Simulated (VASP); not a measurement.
# LiHPd (P4/mmm) in VASP: further runs

The runs below take LiHPd through single point, with PBEsol.

All numbers are computed with VASP 6.6.1; they aren't measurements. Logs are shortened: lines on timing, memory, paths and dates and some standing lists are left out, and cuts for length are marked.

### 1 The cell of the first run

The structure is tetragonal, space group P4/mmm (No. 123). Conventional cell: a = 2.782 Å, b = 2.782 Å, c = 3.908 Å, α = 90.00°, β = 90.00°, γ = 90.00°. Li (site symmetry 4/mmm) has 2 H at 1.95 Å within 2.6 Å. H (site symmetry 4/mmm) has 2 Li at 1.95 Å and 4 Pd at 1.97 Å within 2.6 Å. Within 2.6 Å of Pd (site symmetry 4/mmm) lie 4 H at 1.97 Å.

### 2 Single point, PBEsol (biaxial strain in the a-b plane: +1.0 %, then relaxed in part)

Contents of INCAR:

```
SYSTEM = LiHPd
PREC     = Accurate       ! precision mode
ENCUT    = 520            ! plane-wave cutoff, eV
EDIFF    = 1E-7           ! SCF threshold, eV
ISMEAR   = 0              ! smearing method
SIGMA    = 0.1            ! smearing width, eV
LREAL    = .FALSE.        ! projectors in reciprocal space
LASPH    = .TRUE.         ! aspherical terms in the spheres
NELM     = 60             ! most SCF steps
ALGO     = Normal         ! electronic algorithm
ISIF     = 2              ! what is computed and relaxed
LWAVE    = .FALSE.        ! write WAVECAR
LCHARG   = .TRUE.         ! write CHGCAR
GGA      = PS             ! functional
LELF     = .TRUE.         ! ELF
LVHAR    = .TRUE.       
NBANDS   = 14             ! bands
```

Contents of KPOINTS:

```
regular mesh
0
G
  16 16 10
  0 0 0
```

Contents of POSCAR:

```
LiHPd
1.0
    2.7815695778      0.0000000000      0.0000000000
    0.0000000000      2.7815695778      0.0000000000
    0.0000000000      0.0000000000      3.9075010929
Li H Pd
1 1 1
Direct
    0.5000000000      0.5000000000      0.5000000000
    0.5000000000      0.5000000000      0.0000000000
    0.0000000000      0.0000000000      0.0000000000
```

Potentials or basis: VASP PAW PBE potentials, release 64 (Li_sv, H, Pd).

Run with:

```bash
$ cat potpaw_PBE.64/Li_sv/POTCAR potpaw_PBE.64/H/POTCAR potpaw_PBE.64/Pd/POTCAR > POTCAR
$ mpirun -np 1 vasp_std > vasp.out
```

OUTCAR:

```text
SYSTEM = LiHPd
   PREC = Accurate
   ENCUT = 520
   EDIFF = 1E-7
   ISMEAR = 0
   LREAL = .FALSE.
   LASPH = .TRUE.
   NELM = 60
   ISIF = 2
   GGA = PS

 ion  position               nearest neighbor table
   1  0.500  0.500  0.500-   3 2.77   3 2.77   3 2.77   3 2.77   3 2.77   3 2.77   3 2.77   3 2.77

   2  0.500  0.500  0.000-   3 1.97   3 1.97   3 1.97   3 1.97
   3  0.000  0.000  0.000-   2 1.97   2 1.97   2 1.97   2 1.97   1 2.77   1 2.77   1 2.77   1 2.77
                             1 2.77   1 2.77   1 2.77   1 2.77

  LATTYP: Found a simple tetragonal cell.
 ALAT       =     2.7815695778
 C/A-ratio  =     1.4047827975

  Lattice vectors:

 A1 = (   2.7815695778,   0.0000000000,   0.0000000000)
 A2 = (   0.0000000000,   2.7815695778,   0.0000000000)
 A3 = (   0.0000000000,   0.0000000000,   3.9075010929)

Analysis of symmetry for initial positions (statically):
=====================================================================
 Subroutine PRICEL returns:
 Original cell was already a primitive cell.

 Routine SETGRP: Setting up the symmetry group for a
 simple tetragonal supercell.

 Subroutine GETGRP returns: Found 16 space group operations
 (whereof 16 operations were pure point group operations)
 out of a pool of 16 trial point group operations.

The static configuration has the point symmetry D_4h.

Analysis of symmetry for dynamics (positions and initial velocities):
=====================================================================
 Subroutine PRICEL returns:
 Original cell was already a primitive cell.

 Routine SETGRP: Setting up the symmetry group for a
 simple tetragonal supercell.

 Subroutine GETGRP returns: Found 16 space group operations
 (whereof 16 operations were pure point group operations)
 out of a pool of 16 trial point group operations.

The dynamic configuration has the point symmetry D_4h.

 Subroutine INISYM returns: Found 16 space group operations
 (whereof 16 operations are pure point group operations),
 and found     1 'primitive' translations

----------------------------------------------------------------------------------------

                                     Primitive cell

  volume of cell :      30.2328

  direct lattice vectors                    reciprocal lattice vectors
     2.781569578  0.000000000  0.000000000     0.359509253  0.000000000  0.000000000
     0.000000000  2.781569578  0.000000000     0.000000000  0.359509253  0.000000000
     0.000000000  0.000000000  3.907501093     0.000000000  0.000000000  0.255918035

  length of vectors
     2.781569578  2.781569578  3.907501093     0.359509253  0.359509253  0.255918035

  position of ions in fractional coordinates (direct lattice)
     0.500000000  0.500000000  0.500000000
     0.500000000  0.500000000  0.000000000
     0.000000000  0.000000000  0.000000000

  ion indices of the primitive-cell ions
   primitive index   ion index
                 1           1
                 2           2
                 3           3

----------------------------------------------------------------------------------------

 KPOINTS: regular mesh

Automatic generation of k-mesh.
 Grid dimensions read from file:
 generate k-points for:   16   16   10

 Generating k-lattice:

  Cartesian coordinates                     Fractional coordinates (reciprocal lattice)
     0.022469328  0.000000000  0.000000000     0.062500000  0.000000000  0.000000000
     0.000000000  0.022469328  0.000000000     0.000000000  0.062500000  0.000000000
     0.000000000  0.000000000  0.025591803     0.000000000  0.000000000  0.100000000

  Length of vectors
     0.022469328  0.022469328  0.025591803

  Shift w.r.t. Gamma in fractional coordinates (k-lattice)
     0.000000000  0.000000000  0.000000000

 Subroutine IBZKPT returns following result:
 ===========================================

 Found    270 irreducible k-points:

 Following reciprocal coordinates:
            Coordinates               Weight
  0.000000  0.000000  0.000000      1.000000
  0.062500  0.000000  0.000000      4.000000
  0.125000  0.000000  0.000000      4.000000
  0.187500  0.000000  0.000000      4.000000
  0.250000  0.000000  0.000000      4.000000
  0.312500  0.000000  0.000000      4.000000
[... 16 lines left out ...]
  0.437500  0.125000  0.000000      8.000000
  0.500000  0.125000  0.000000      4.000000
 [... further k-points ...]
   k-points           NKPTS =    270   k-points in BZ     NKDIM =    270   number of bands    NBANDS=     14
   number of dos      NEDOS =    301   number of ions     NIONS =      3
   total plane-waves  NPLWV =  17280
   dimension x,y,z NGX =    24 NGY =   24 NGZ =   30
   dimension x,y,z NGXF=    48 NGYF=   48 NGZF=   60
   ions per type =               1   1   1
   NGX,Y,Z   is equivalent  to a cutoff of  14.34, 14.34, 12.76 a.u.
   NGXF,Y,Z  is equivalent  to a cutoff of  28.69, 28.69, 25.53 a.u.
 SYSTEM =  LiHPd
   PREC   = accura    normal or accurate (medium, high low for compatibility)
   ISTART =      0    job   : 0-new  1-cont  2-samecut
   ICHARG =      2    charge: 1-file 2-atom 10-const
   ISPIN  =      1    spin polarized calculation?
   LNONCOLLINEAR =      F non collinear calculations
   LSORBIT =      F    spin-orbit coupling
   LASPH  =      T    aspherical Exc in radial PAW
   ENCUT  =  520.0 eV  38.22 Ry    6.18 a.u.   5.17  5.17  7.27*2*pi/ulx,y,z
   NELM   =     60;   NELMIN=  2; NELMDL= -5     # of ELM steps
   EDIFF  = 0.1E-06   stopping-criterion for ELM
   LREAL  =      F    real-space projection
   EDIFFG = 0.1E-05   stopping-criterion for IOM
   NSW    =      0    number of steps for IOM
   IBRION =     -1    ionic relax: 0-MD 1-quasi-New 2-CG
   NFREE  =      0    steps in history (QN), initial steepest desc. (CG)
   ISIF   =      2    stress and relaxation
   ISYM   =      2    0-nonsym 1-usesym 2-fastsym
   POTIM  = 0.5000    time-step for ionic-motion
   TEBEG  =    0.0;   TEEND  =   0.0 temperature during run
   PSTRESS=    0.0 pullay stress
   NELECT =      14.0000    total number of electrons
   NUPDOWN=      -1.0000    fix difference up-down
   EMIN   =  10.00;   EMAX   =-10.00  energy-range for DOS
   EFERMI =   0.00;   METHOD = LEGACY
   ISMEAR =     0;   SIGMA  =   0.10  broadening in eV -4-tet -1-fermi 0-gaus
   EFERMI_NEDOS =   21; number of points for ismear=-14 and -15
   IALGO  =     38    algorithm
   IMIX   =      4    mixing-type and parameters
     AMIX     =   0.40;   BMIX     =  1.00
     AMIX_MAG =   1.60;   BMIX_MAG =  1.00
  volume/ion in A,a.u.               =      10.08        68.01
  Fermi-wavevector in a.u.,A,eV,Ry     =   1.266556  2.393444 21.825990  1.604165
  Thomas-Fermi vector in A             =   2.399751
   LORBIT       =      0    0 simple, 1 ext, 2 COOP (PROOUT), +10 PAW based schemes
   GGA     = PS    functional components
   LHFCALC =     F    Hartree Fock is set to
   AEXX    =    0.0000 exact exchange contribution
   IVDW    =     0    specifies the selected vdW correction
   LEPSILON=     F    determine dielectric tensor
   LRPA    =     F    only Hartree local field effects (RPA)
 non-spin polarized calculation
 Gauss-broadening in eV      SIGMA  =   0.10
  energy-cutoff  :      520.00
  volume of cell :       30.23
 maximum number of plane-waves:       832
 NGX is ok and might be reduce to    24
   NGX = 11   NGY = 11   NGZ = 15

 number of electron      14.0000009 magnetization

 Free energy of the ion-electron system (eV)
  ---------------------------------------------------
  ext. energy  EPLUGINS =         0.00000000
  ---------------------------------------------------
  free energy    TOTEN  =       -12.52110538 eV

  energy without entropy =      -12.51916418  energy(sigma->0) =      -12.52013478

 E-fermi :   6.2813     XC(G=0): -10.9952

 val. band max:        6.2410393481   @ k =   0.4375   0.3750   0.0000
 cond. band min:       6.2903390505   @ k =   0.3125   0.0625   0.4000
 fundamental gap:      0.0492997024
 Fermi energy:         6.2812747050

 k-point     1 :       0.0000    0.0000    0.0000
  band No.  band energies     occupation
      1     -38.9720      2.00000
      2      -3.0634      2.00000
      3       1.3486      2.00000
      4       1.9336      2.00000
      5       4.2100      2.00000
      6       4.2100      2.00000
      7       4.6017      2.00000
      8       7.6196      0.00000
      9      11.7399      0.00000
     10      16.4159      0.00000
     11      16.4159      0.00000
     12      20.8029      0.00000
     13      21.4246      0.00000
     14      25.0036      0.00000

 k-point     2 :       0.0625    0.0000    0.0000
  band No.  band energies     occupation
      1     -38.9713      2.00000
      2      -2.9775      2.00000
      3       1.3933      2.00000
      4       1.9570      2.00000
      5       4.0662      2.00000
      6       4.2170      2.00000
      7       4.5395      2.00000
      8       7.8232      0.00000
      9      11.5842      0.00000
     10      15.9722      0.00000
     11      16.5421      0.00000
     12      20.5696      0.00000
     13      21.9872      0.00000
     14      24.8806      0.00000

 k-point     3 :       0.1250    0.0000    0.0000
  band No.  band energies     occupation
      1     -38.9690      2.00000
      2      -2.7239      2.00000
      3       1.5196      2.00000
      4       2.0250      2.00000
      5       3.7177      2.00000
      6       4.2372      2.00000
      7       4.3677      2.00000
      8       8.3548      0.00000
      9      11.1067      0.00000
     10      15.1472      0.00000
     11      16.9067      0.00000
     12      19.8089      0.00000
     13      23.4643      0.00000
     14      23.6199      0.00000

 k-point     4 :       0.1875    0.0000    0.0000
  band No.  band energies     occupation
      1     -38.9657      2.00000
      2      -2.3154      2.00000
      3       1.7011      2.00000
      4       2.1298      2.00000
      5       3.2970      2.00000
      6       4.1237      2.00000
      7       4.2675      2.00000
      8       9.0904      0.00000
      9      10.3345      0.00000
     10      14.4254      0.00000
     11      17.4739      0.00000
     12      18.9414      0.00000
     13      21.9941      0.00000
     14      24.7579      0.00000

 k-point     5 :       0.2500    0.0000    0.0000
  band No.  band energies     occupation
      1     -38.9618      2.00000
      2      -1.7726      2.00000
      3       1.8882      2.00000
      4       2.2583      2.00000
      5       2.8895      2.00000
      6       3.8533      2.00000
      7       4.3036      2.00000
      8       9.4094      0.00000
      9       9.9578      0.00000
     10      13.8762      0.00000
     11      18.1833      0.00000
[... 276 lines left out ...]
 k-point    22 :       0.3750    0.1250    0.0000
  band No.  band energies     occupation
      1     -38.9520      2.00000
      2      -0.5012      2.00000
      3       2.0614      2.00000
      4       2.3648      2.00000
      5       2.6242      2.00000
      6       3.7771      2.00000
      7       4.0678      2.00000
      8       8.1127      0.00000
      9      12.4082      0.00000
     10      12.6926      0.00000
     11      17.0531      0.00000
     12      17.3670      0.00000
     13      19.3868      0.00000
     14      22.0258      0.00000

 k-point    23 :       0.4375    0.1250    0.0000
  band No.  band energies     occupation
      1     -38.9499      2.00000
      2      -0.0565      2.00000
      3       1.8570      2.00000
      4       2.2077      2.00000
      5       2.7135      2.00000
      6       3.9944      2.00000
      7       4.0979      2.00000
      8       7.5299      0.00000
      9      12.5630      0.00000
     10      13.5064      0.00000
     11      15.9864      0.00000
     12      17.0319      0.00000
     13      19.8380      0.00000
     14      21.2876      0.00000

 k-point    24 :       0.5000    0.1250    0.0000
  band No.  band energies     occupation
      1     -38.9491      2.00000
      2       0.1328      2.00000
      3       1.7495      2.00000
      4       2.1543      2.00000
      5       2.7458      2.00000
      6       4.0937      2.00000
      7       4.1086      2.00000
      8       7.3105      0.00000
      9      12.5171      0.00000
     10      14.6353      0.00000
     11      14.7629      0.00000
     12      17.0164      0.00000
     13      20.2705      0.00000
     14      20.7772      0.00000

 [... further k-points ...]
[... 5 lines left out ...]
  --------------------------------------------------------------------------------------
  -------------------------------------------------------------------------------------
  Total       -0.5880349     -0.5880349     -0.0123377      0.0000000      0.0000000      0.0000000
  in kB      -31.1626726    -31.1626726     -0.6538326      0.0000000      0.0000000      0.0000000
  external PRESSURE =     -20.9930592 kB  Pullay stress =       0.0000000 kB

 VOLUME and BASIS-vectors are now :
 -----------------------------------------------------------------------------
  energy-cutoff  :      520.00
  volume of cell :       30.23
      direct lattice vectors                 reciprocal lattice vectors
     2.781569578  0.000000000  0.000000000     0.359509253  0.000000000  0.000000000
     0.000000000  2.781569578  0.000000000     0.000000000  0.359509253  0.000000000
     0.000000000  0.000000000  3.907501093     0.000000000  0.000000000  0.255918035

 POSITION                                       TOTAL-FORCE (eV/Angst)
 -----------------------------------------------------------------------------------
      1.39078      1.39078      1.95375         0.000000      0.000000      0.000000
      1.39078      1.39078      0.00000         0.000000      0.000000      0.000000
      0.00000      0.00000      0.00000         0.000000      0.000000      0.000000
 -----------------------------------------------------------------------------------
    total drift:                                0.000000      0.000000      0.000000

  FREE ENERGIE OF THE ION-ELECTRON SYSTEM (eV)
  ---------------------------------------------------
  free  energy   TOTEN  =       -12.5211053771 eV

  energy  without entropy=      -12.5191641772  energy(sigma->0) =      -12.52013478
```

Run time: 32 s. Hardware: 1 thread of Intel Xeon 6975P-C (Granite Rapids), shared host; peak memory 0.24 GiB.

What came out:

- Free energy: -12.5211 eV
- Band gap on the k mesh: zero (band 7 reaches 10.47 eV, above the bottom of band 8 at 4.55 eV)

Levels at points of the mesh, in eV from the Fermi level:
```csv
k point,band 3,band 4,band 5,band 6,band 7,band 8,band 9,band 10,band 11,band 12
"(0.00, 0.00, 0.00)",-4.93,-4.35,-2.07,-2.07,-1.68,1.34,5.46,10.13,10.13,14.52
"(0.50, 0.00, 0.00)",-4.99,-4.22,-3.67,-3.06,-1.88,0.99,6.48,7.71,8.57,10.80
"(0.50, 0.50, 0.00)",-3.50,-3.50,-2.68,-0.62,1.48,1.48,4.60,6.24,7.75,10.50
"(0.00, 0.00, 0.50)",-4.90,-2.51,-2.45,-2.21,-2.21,-1.68,10.19,12.85,13.28,13.28
"(0.50, 0.00, 0.50)",-4.77,-4.52,-3.04,-2.05,-1.96,-0.15,3.14,6.76,11.18,14.64
"(0.50, 0.50, 0.50)",-4.05,-4.05,-1.93,-0.62,4.19,4.19,4.37,5.83,6.37,6.37
```

Caveat: the cell differs from its parent crystal (biaxial strain in the a-b plane: +1.0 %, then relaxed in part); the cutoff is under 1.25 times the usual one of these potentials, so pressure, stress and relaxed cells hold a basis-set (Pulay) error; the PAW data sets were made with another functional, which shifts forces and pressure a little.

### 3 Single point, PBEsol (biaxial strain in the a-b plane: +1.0 %)

Contents of INCAR:

```
PREC = Accurate
ENCUT = 520
EDIFF = 1E-7
ISMEAR = 0
SIGMA = 0.1
LREAL = F
LASPH = T
NELM = 100
ALGO = Normal
ISIF = 2
LWAVE = F
LCHARG = F
GGA = PS
NBANDS = 14
```

Contents of KPOINTS:

```
Automatic mesh
0
Gamma
  16 16 10
```

Edit POSCAR of step 2 so:

```diff
@@ -4,3 +4,3 @@
     0.0000000000      2.7815695778      0.0000000000
-    0.0000000000      0.0000000000      3.9075010929
+    0.0000000000      0.0000000000      3.9139088825
 Li H Pd
```

Potentials or basis: VASP PAW PBE potentials, release 64 (Li_sv, H, Pd).

Run with:

```bash
$ cat potpaw_PBE.64/Li_sv/POTCAR potpaw_PBE.64/H/POTCAR potpaw_PBE.64/Pd/POTCAR > POTCAR
$ mpirun -np 1 vasp_std > vasp.out
```

Run time: 33 s. Hardware: 1 thread of Intel Xeon 6975P-C (Granite Rapids), shared host; peak memory 0.24 GiB.

It converged, with:

```yaml
Free_energy: -12.5211 eV
Band_gap_on_the_k_mesh: zero (band 7 reaches 10.45 eV, above the bottom of band 8 at 4.53 eV)
```

Levels at points of the mesh, in eV from the Fermi level:
```
           k point  band 3  band 4  band 5  band 6  band 7  band 8  band 9  band 10  band 11  band 12
(0.00, 0.00, 0.00)   -4.93   -4.34   -2.07   -2.07   -1.68    1.32    5.44    10.14    10.14    14.50
(0.50, 0.00, 0.00)   -4.98   -4.22   -3.66   -3.06   -1.88    0.99    6.48     7.68     8.56    10.76
(0.50, 0.50, 0.00)   -3.50   -3.50   -2.67   -0.62    1.49    1.49    4.61     6.24     7.74    10.48
(0.00, 0.00, 0.50)   -4.89   -2.51   -2.45   -2.20   -2.20   -1.67   10.18    12.82    13.28    13.28
(0.50, 0.00, 0.50)   -4.77   -4.51   -3.03   -2.05   -1.96   -0.15    3.13     6.74    11.16    14.64
(0.50, 0.50, 0.50)   -4.04   -4.04   -1.93   -0.61    4.19    4.19    4.38     5.83     6.36     6.36
```

Caveat: the cell differs from its parent crystal (biaxial strain in the a-b plane: +1.0 %); the cutoff is under 1.25 times the usual one of these potentials, so pressure, stress and relaxed cells hold a basis-set (Pulay) error; the PAW data sets were made with another functional, which shifts forces and pressure a little.

### 4 Single point, PBEsol (biaxial strain in the a-b plane: +2.0 %, then relaxed in part)

Contents of INCAR:

```
PREC = Accurate
ENCUT = 520
EDIFF = 1E-6
ISMEAR = 0
SIGMA = 0.1
LREAL = F
LASPH = T
NELM = 60
ALGO = Normal
ISIF = 2
LWAVE = F
LCHARG = F
GGA = PS
NBANDS = 14
```

KPOINTS is that of step 3.

Contents of POSCAR:

```
LiHPd
1.0
    2.8091098707      0.0000000000      0.0000000000
    0.0000000000      2.8091098707      0.0000000000
    0.0000000000      0.0000000000      3.8809980899
Li H Pd
1 1 1
Direct
    0.5000000000      0.5000000000      0.5000000000
    0.5000000000      0.5000000000      0.0000000000
    0.0000000000      0.0000000000      0.0000000000
```

Run with:

```bash
$ cat potpaw_PBE.64/Li_sv/POTCAR potpaw_PBE.64/H/POTCAR potpaw_PBE.64/Pd/POTCAR > POTCAR
$ mpirun -np 1 vasp_std > vasp.out
```

Run time: 33 s. Hardware: 1 thread of Intel Xeon 6975P-C (Granite Rapids), shared host; peak memory 0.24 GiB.

It converged, with:

```
Free energy            : -12.5048 eV
Band gap on the k mesh : zero (band 7 reaches 10.25 eV, above the bottom of band 8 at 4.38 eV)
```

Levels at points of the mesh, in eV from the Fermi level:
```csv
k point,band 3,band 4,band 5,band 6,band 7,band 8,band 9,band 10,band 11,band 12
"(0.00, 0.00, 0.00)",-4.81,-4.27,-2.06,-2.06,-1.70,1.53,5.45,9.88,9.88,14.32
"(0.50, 0.00, 0.00)",-4.90,-4.10,-3.62,-3.03,-1.89,0.89,6.46,7.82,8.56,10.89
"(0.50, 0.50, 0.00)",-3.42,-3.42,-2.68,-0.69,1.40,1.40,4.37,6.04,7.77,10.55
"(0.00, 0.00, 0.50)",-4.77,-2.40,-2.37,-2.21,-2.21,-1.70,10.06,13.03,13.04,13.04
"(0.50, 0.00, 0.50)",-4.66,-4.43,-3.00,-2.00,-1.97,-0.11,3.03,6.71,11.26,14.36
"(0.50, 0.50, 0.50)",-3.99,-3.99,-1.90,-0.68,4.12,4.12,4.14,5.76,6.36,6.36
```

Caveat: the cell differs from its parent crystal (biaxial strain in the a-b plane: +2.0 %, then relaxed in part); the cutoff is under 1.25 times the usual one of these potentials, so pressure, stress and relaxed cells hold a basis-set (Pulay) error; the PAW data sets were made with another functional, which shifts forces and pressure a little.

(Part 1 of 2 ends here.)
